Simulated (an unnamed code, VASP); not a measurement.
**SnS2: VASP beside the unnamed code**

Wanted: the spread between two codes on one cell, functional and k mesh. The cell is taken from a series of VASP runs on this material, whose earlier steps may have relaxed, scaled or displaced it; both programs get it as it stands.

Method: plane waves, with VASP 6.6.1 beside it; zone-centre phonons at LDA, in the unnamed code.

### 1. Starting point

Symmetry: P-3m1, No. 164, trigonal system. Conventional cell: a = 3.632 Å, b = 3.632 Å, c = 5.696 Å, α = 90.00°, β = 90.00°, γ = 120.00°. Nearest to Sn lie 6 S at 2.56 Å. Nearest to S lie 3 Sn at 2.56 Å. Farther neighbours and most contacts between anions are not listed.

### 2. The unnamed code: zone-centre phonons, LDA

The unnamed code runs on its default PAW (the set named soft_2) files.

Second derivatives magnify differences that forces hide, and they need a tight electronic threshold.

The input, input.yaml:

```yaml
crystal:
  lattice:
    - [3.6315740732, 0.0, 0.0]
    - [-1.8157870366, 3.1450354031, 0.0]
    - [0.0, 0.0, 5.6964194191]
  atoms:
    - { symbol: Sn, position: [0.0, 0.0, 0.0] }
    - { symbol: S, position: [0.6666666667, 0.3333333333, 0.7424666717] }
    - { symbol: S, position: [0.3333333333, 0.6666666667, 0.2575333283] }
hamiltonian:
  xc: lda
  pseudopotentials: { kind: paw }
kpoints:
  mp_grid: { grid: [10, 10, 6] }
scf:
  occupations: { method: gaussian, width: 0.03 }
phonons:
  method: dfpt
  qpoints: [[0, 0, 0]]
```

Run with:

```console
$ dft run input.yaml --threads 4 --pin off --max-ram 9216MiB --backend cpu --events-out ev --progress --plain --runs-dir out
```

Numbers of over 12 decimals in the logs are rounded to 6 here.

The log of the run:

```text
Engine: dft, aarch64-unknown-linux-gnu
Pseudopotentials: kind: paw
Pseudopotential: Sn, paw, valence charge 14, recommended cutoff 420 eV (normal), Sn.paw
Pseudopotential: S, paw, valence charge 6, recommended cutoff 420 eV (normal), S.paw
Functional definition: SPW92
  exchange = slater_x
  correlation = pw_c
Crystal: 3 atoms, lattice volume = 65.061 Å³
Basis set: ecut = 420 eV, 1243 PW (Γ), exchange–correlation on 50×50×80 points (8 copies of the dense FFT grid, shifted against one another)
Bands: 17, of which v1, the nominal top of the filled ones, is band 13 counted from 1 (12 counted from 0)
Symmetry: 12 space group operations
k-points: 172 of 600 (irreducible under 2 space group operations, time reversal used)
Non-local potential: Sn, projectors of the file, l = 0: 2, l = 1: 2, l = 2: 2, l = 3: 2
Non-local potential: S, projectors of the file, l = 0: 2, l = 1: 2, l = 2: 2
PAW form: soft (Blöchl's): semilocal exchange-correlation on the pseudo side does not see the compensation charge
PAW frozen core: Sn, regenerated for the run's functional, and the local potential with it (the file was generated under x = pbe(κ = 0.804, μ = 0.219515), c = pbe(β = 0.066725))
PAW frozen core: S, regenerated for the run's functional, and the local potential with it (the file was generated under x = pbe(κ = 0.804, μ = 0.219515), c = pbe(β = 0.066725))
PAW one-centre angular grid: Sn, 590 points (default); XC on 64 Gauss nodes
PAW one-centre angular grid: S, 110 points (default); XC on 64 Gauss nodes
Initial density: superposition of atomic densities (neutral atoms: chi_scale 0, normalization atom), corrected by the library's trained network
Initial wavefunctions: pseudopotential atomic-orbital guess
Functional: x = slater, c = lda
SCF iter   1: F=—  HF=-7619.814335 eV  |F-HF|=—  |Δ(HF+E_count)|=         —  Δρ=7.67e-3  dr2=3.90e-2  ethr=1.77e-3  ⟨swp⟩=6.3  Hψ=17464  notcnv=0
preconditioner: auto → Resta (q_TF=auto, 2.342 Å⁻¹)  ε∞=3.2  [insulator: Δε(μ)=1.015 eV  Ē_g=15.986 eV  σ=0.030 eV  W_gap=1.00  n_scr=22 (ndim 8)  ℏωp=23.5 eV  f_vac=0.014  D(μ)=0.00/eV (n_scr^D=0)  ε∞_Penn≈3.2]
SCF iter   2: F=—  HF=-7619.802401 eV  |F-HF|=—  |Δ(HF+E_count)|=   1.19e-2  Δρ=3.51e-3  dr2=5.30e-3  ethr=1.50e-4  ⟨swp⟩=2.1  Hψ=5062  notcnv=0
SCF iter   3: F=—  HF=-7619.800793 eV  |F-HF|=—  |Δ(HF+E_count)|=   1.61e-3  Δρ=7.10e-4  dr2=2.57e-4  ethr=2.04e-5  ⟨swp⟩=2.0  Hψ=5635  notcnv=0
SCF iter   4: F=—  HF=-7619.800735 eV  |F-HF|=—  |Δ(HF+E_count)|=   5.82e-5  Δρ=2.03e-4  dr2=2.39e-5  ethr=9.89e-7  ⟨swp⟩=2.1  Hψ=4387  notcnv=0
SCF iter   5: F=—  HF=-7619.800733 eV  |F-HF|=—  |Δ(HF+E_count)|=   1.78e-6  Δρ=3.83e-5  dr2=1.22e-6  ethr=9.17e-8  ⟨swp⟩=2.4  Hψ=5195  notcnv=0
SCF iter   6: F=—  HF=-7619.800735 eV  |F-HF|=—  |Δ(HF+E_count)|=   2.24e-6  Δρ=1.06e-5  dr2=7.90e-8  ethr=4.70e-9  ⟨swp⟩=2.7  Hψ=5032  notcnv=0
SCF iter   7: F=—  HF=-7619.800735 eV  |F-HF|=—  |Δ(HF+E_count)|=   2.31e-9  Δρ=2.42e-6  dr2=3.77e-9  ethr=3.04e-10  ⟨swp⟩=2.0  Hψ=5160  notcnv=0
SCF iter   8: F=—  HF=-7619.800735 eV  |F-HF|=—  |Δ(HF+E_count)|=  5.58e-10  Δρ=3.27e-7  dr2=1.06e-10  ethr=1.45e-11  ⟨swp⟩=2.0  Hψ=5160  notcnv=0
SCF iter   9: F=-7619.800735 eV  HF=-7619.800735 eV  |F-HF|=9.09e-13  |Δ(HF+E_count)|=  1.18e-11  Δρ=8.75e-8  dr2=5.49e-12  ethr=1.00e-12  ⟨swp⟩=6.2  Hψ=13012  notcnv=0
SCF 1 converged in 9 iterations: F = -7619.800735 eV  dr2 = 5.49e-12
  greatest PAW one-centre occupation: 0.994 electrons in one spin orbital (limit 2), on the Sn atom at site 0 (counted from 0), in its partial waves of l = 2
DFPT response loops at Γ: preconditioner auto → Resta (q_TF=auto, 2.342 Å⁻¹)  ε∞=7.5 (no band partly filled); β = 1.00, the filter's whole step (`scf.mixing.beta` (0.50) is not read by the response loops at its default; to damp them type it under 1.00, their step now; it binds the ground state too); Broyden in place of MSR1
SCF converged after 9 iterations
Free energy (F): -7619.800735 eV
Harris-Foulkes:  -7619.800735 eV  (|F-HF|=9.09e-13)
Internal energy: -7619.800735 eV  (E = F + TS)
E sigma→0 (E₀):  -7619.800735 eV
Fermi energy:    7.600136 eV
--- Per-component energies (eV) ---
  E_band       = -110.353520
  E_kinetic    = 403.340099
  E_local      = -1497.097558  (includes V_loc(G=0)·N_el)
  E_nonlocal   = 33.375034
  E_hartree    = 799.025287
  E_xc         = -570.074734
  E_vxc        = -272.727482  (∫ρ·V_xc dr)
  E_paw        = -5138.375595  (= ΣΔE_a)
  E_vpaw       = -375.294143  (= ΣTr[D̂ρ^β])
  E_aug_tail   = 0.000002  (compensation charges beyond the density's cutoff)
  E_ewald      = -1650.724563
  E_core_change = 0.731293  (= ΣΔE_core)
  E_smearing   = -0.000000  (= −TS)
  E_closure    = 0.000000  (closes the sum)
  Σ components = -7619.800735   (vs F -7619.800735, Δ=0.00e0)
--- Band table (eV; the first three rows and the last of 172) ---
  k-point 0: bands = [... 9 lower, 6.2216, 6.4747, 6.4747, 7.0670, 8.6359, 10.3220, 12.2114, 12.2114]
  k-point 1: bands = [... 9 lower, 6.1767, 6.3935, 6.5387, 6.5387, 9.1328, 10.3540, 12.1155, 12.1155]
  k-point 2: bands = [... 9 lower, 6.1178, 6.1178, 6.6371, 6.6371, 9.7472, 10.4125, 11.9358, 11.9358]
  k-point 171: bands = [... 9 lower, 3.6550, 4.1232, 5.3673, 6.2950, 9.1563, 12.4711, 13.3668, 13.5068]
--- Phonons (Γ-DFPT): 4 representative perturbations + reference, on 172 of 600 k-points (Σ response iterations 12) ---
  k mesh reduced under 2 symmetry operations, with k and −k counted as one. Each operation leaves every solved perturbation unchanged. A smaller set is not used because it would not reduce the number of displacements times k-points to solve
  ASR residual: 1.301e-4 → 0.000e0 eV/Å²; symmetrization residual: 6.500e-6 eV/Å²
  ASR residual per site (eV/Å²): 1.30e-4 3.08e-5 3.08e-5
  Γ frequencies (cm⁻¹): 0.00 0.00 0.00 206.42 206.42 212.85 212.85 307.73 336.49
  non-analytic LO–TO correction: not included (Born effective charges unavailable; polar crystals: no LO–TO splitting at Γ)
--- Phonons (arbitrary-q DFPT): 1 explicit q-point ---
  q = [0, 0, 0] (of the zone-centre solve; hermiticity 6.93e-7, symmetrization 1.06e-7): -0.00 0.00 0.00 206.42 206.42 212.85 212.85 307.73 336.49
  sum rule: each row above includes the acoustic sum rule's correction from the zone centre's row sums; it moved no ω² by more than (0.55 cm⁻¹)²
```

Elapsed: 23 s, on 4 threads of Arm Neoverse V1, shared host; peak memory 0.83 GiB; 88 s of CPU time.

### 3. VASP: zone-centre phonons, LDA

The same cell, functional (in two slightly different forms), mesh and smearing now go to VASP, with its own data sets and cutoff.

Lines of VASP's logs that name or quote its potential files are left out.

The input, INCAR:

```
SYSTEM = SnS2
PREC = Accurate
ENCUT = 450
EDIFF = 1E-08
NELM = 100
ISMEAR = 0
SIGMA = 0.03
LREAL = .FALSE.
ALGO = Normal
GGA = CA
NBANDS = 19
LORBIT = 11
LWAVE = .FALSE.
LCHARG = .FALSE.
KPAR = 4
IBRION = 6
NFREE = 2
POTIM = 0.015
NSW = 1
ISIF = 2
```

The input, POSCAR:

```
SnS2
1.0
    3.6315740732      0.0000000000      0.0000000000
   -1.8157870366      3.1450354031      0.0000000000
    0.0000000000      0.0000000000      5.6964194191
Sn S
1 2
Direct
    0.0000000000      0.0000000000      0.0000000000
    0.6666666667      0.3333333333      0.7424666717
    0.3333333333      0.6666666667      0.2575333283
```

The input, KPOINTS:

```
Automatic mesh
0
Gamma
10 10 6
0 0 0
```

The projector-augmented-wave data sets are Sn_d and S (LDA family, release 64).

Run with:

```console
$ mpirun -np 4 vasp_std
```

The log of the run:

```text
[banner, memory and clock lines left out]
running    4 mpi-ranks, on    1 nodes
 distrk:  each k-point on    1 cores,    4 groups
 distr:  one band on    1 cores,    1 groups

 POSCAR found type information on POSCAR SnS
 POSCAR found :  2 types and       3 ions
 LDA part: xc-table for (Slater(with rela. corr.)+CA(PZ))
 , standard interpolation
 POSCAR, INCAR and KPOINTS ok, starting setup
 FFT: planning ... GRIDC
 FFT: planning ... GRID_SOFT
 FFT: planning ... GRID
 WAVECAR not read
 entering main loop
       N       E                     dE             d eps       ncg     rms          rms(c)
DAV:   1     0.198464955712E+03    0.19846E+03   -0.11619E+04  2825   0.149E+03
DAV:   2     0.705486243167E+01   -0.19141E+03   -0.18480E+03  2956   0.392E+02
DAV:   3    -0.148307555349E+02   -0.21886E+02   -0.21428E+02  3447   0.117E+02
DAV:   4    -0.155713431525E+02   -0.74059E+00   -0.73924E+00  3324   0.225E+01
DAV:   5    -0.155921846101E+02   -0.20841E-01   -0.20839E-01  3947   0.387E+00    0.892E+00
DAV:   6    -0.151225397372E+02    0.46964E+00   -0.92680E-01  4171   0.108E+01    0.625E+00
DAV:   7    -0.150778611901E+02    0.44679E-01   -0.26284E-01  3440   0.328E+00    0.180E+00
DAV:   8    -0.150730863886E+02    0.47748E-02   -0.25917E-02  3711   0.157E+00    0.611E-01
DAV:   9    -0.150726744528E+02    0.41194E-03   -0.20366E-03  3126   0.344E-01    0.154E-01
DAV:  10    -0.150726708721E+02    0.35807E-05   -0.33512E-04  3591   0.124E-01    0.689E-02
DAV:  11    -0.150726715276E+02   -0.65553E-06   -0.23762E-05  3045   0.314E-02    0.130E-02
DAV:  12    -0.150726711660E+02    0.36167E-06   -0.20682E-06  3562   0.994E-03    0.975E-03
DAV:  13    -0.150726712893E+02   -0.12335E-06   -0.52421E-07  3568   0.705E-03    0.213E-03
DAV:  14    -0.150726712830E+02    0.63337E-08   -0.58538E-08  3069   0.154E-03
   1 F= -.15072671E+02 E0= -.15072671E+02  d E =-.292462E-24
[... from here on, the cycles between the ionic steps are left out ...]
   2 F= -.15071941E+02 E0= -.15071941E+02  d E =-.282590E-24
   3 F= -.15071941E+02 E0= -.15071941E+02  d E =-.287688E-24
   4 F= -.15070709E+02 E0= -.15070709E+02  d E =-.528273E-24
   5 F= -.15070709E+02 E0= -.15070709E+02  d E =-.527503E-24
   6 F= -.15072189E+02 E0= -.15072189E+02  d E =-.252250E-27
   7 F= -.15072189E+02 E0= -.15072189E+02  d E =-.250686E-27
   8 F= -.15071543E+02 E0= -.15071543E+02  d E =-.242579E-26
 Finite differences progress:
  Degree of freedom:   4/  4
  Displacement:        1/  2
  Total:               7/  8
 bond charge predicted
       N       E                     dE             d eps       ncg     rms          rms(c)
DAV:   1    -0.150683681855E+02    0.31745E-02   -0.91530E-01  2736   0.410E+00    0.452E-01
DAV:   2    -0.150716705434E+02   -0.33024E-02   -0.43179E-02  3214   0.124E+00    0.135E-01
DAV:   3    -0.150716279390E+02    0.42604E-04   -0.15952E-03  3441   0.263E-01    0.775E-02
DAV:   4    -0.150715741706E+02    0.53768E-04   -0.13881E-04  3263   0.668E-02    0.364E-02
DAV:   5    -0.150715618147E+02    0.12356E-04   -0.35397E-05  3373   0.358E-02    0.202E-02
DAV:   6    -0.150715611825E+02    0.63214E-06   -0.87723E-06  3702   0.170E-02    0.152E-02
DAV:   7    -0.150715606498E+02    0.53275E-06   -0.41257E-06  2948   0.116E-02    0.496E-03
DAV:   8    -0.150715606347E+02    0.15058E-07   -0.48275E-07  3106   0.436E-03    0.196E-03
DAV:   9    -0.150715606278E+02    0.69549E-08   -0.21190E-08  3240   0.116E-03
   9 F= -.15071561E+02 E0= -.15071561E+02  d E =-.288548E-21
 Finite differences progress:
  Degree of freedom:   4/  4
  Displacement:        2/  2
  Total:               8/  8
```

(Continued in part 2 of 2.)

[Lines on the potential files, build, host, timing and source positions are cut from VASP's logs without a mark.]

[Logs are printed without paths, hosts, clocks, repeated set-up lines and the standing remarks that a program may print on its own settings, such as how far it seeks lower states.]

[Hosts, paths, dates, database ids (printed as entryN), source tags and the programs' standing remarks are cut or masked in the printed files.]
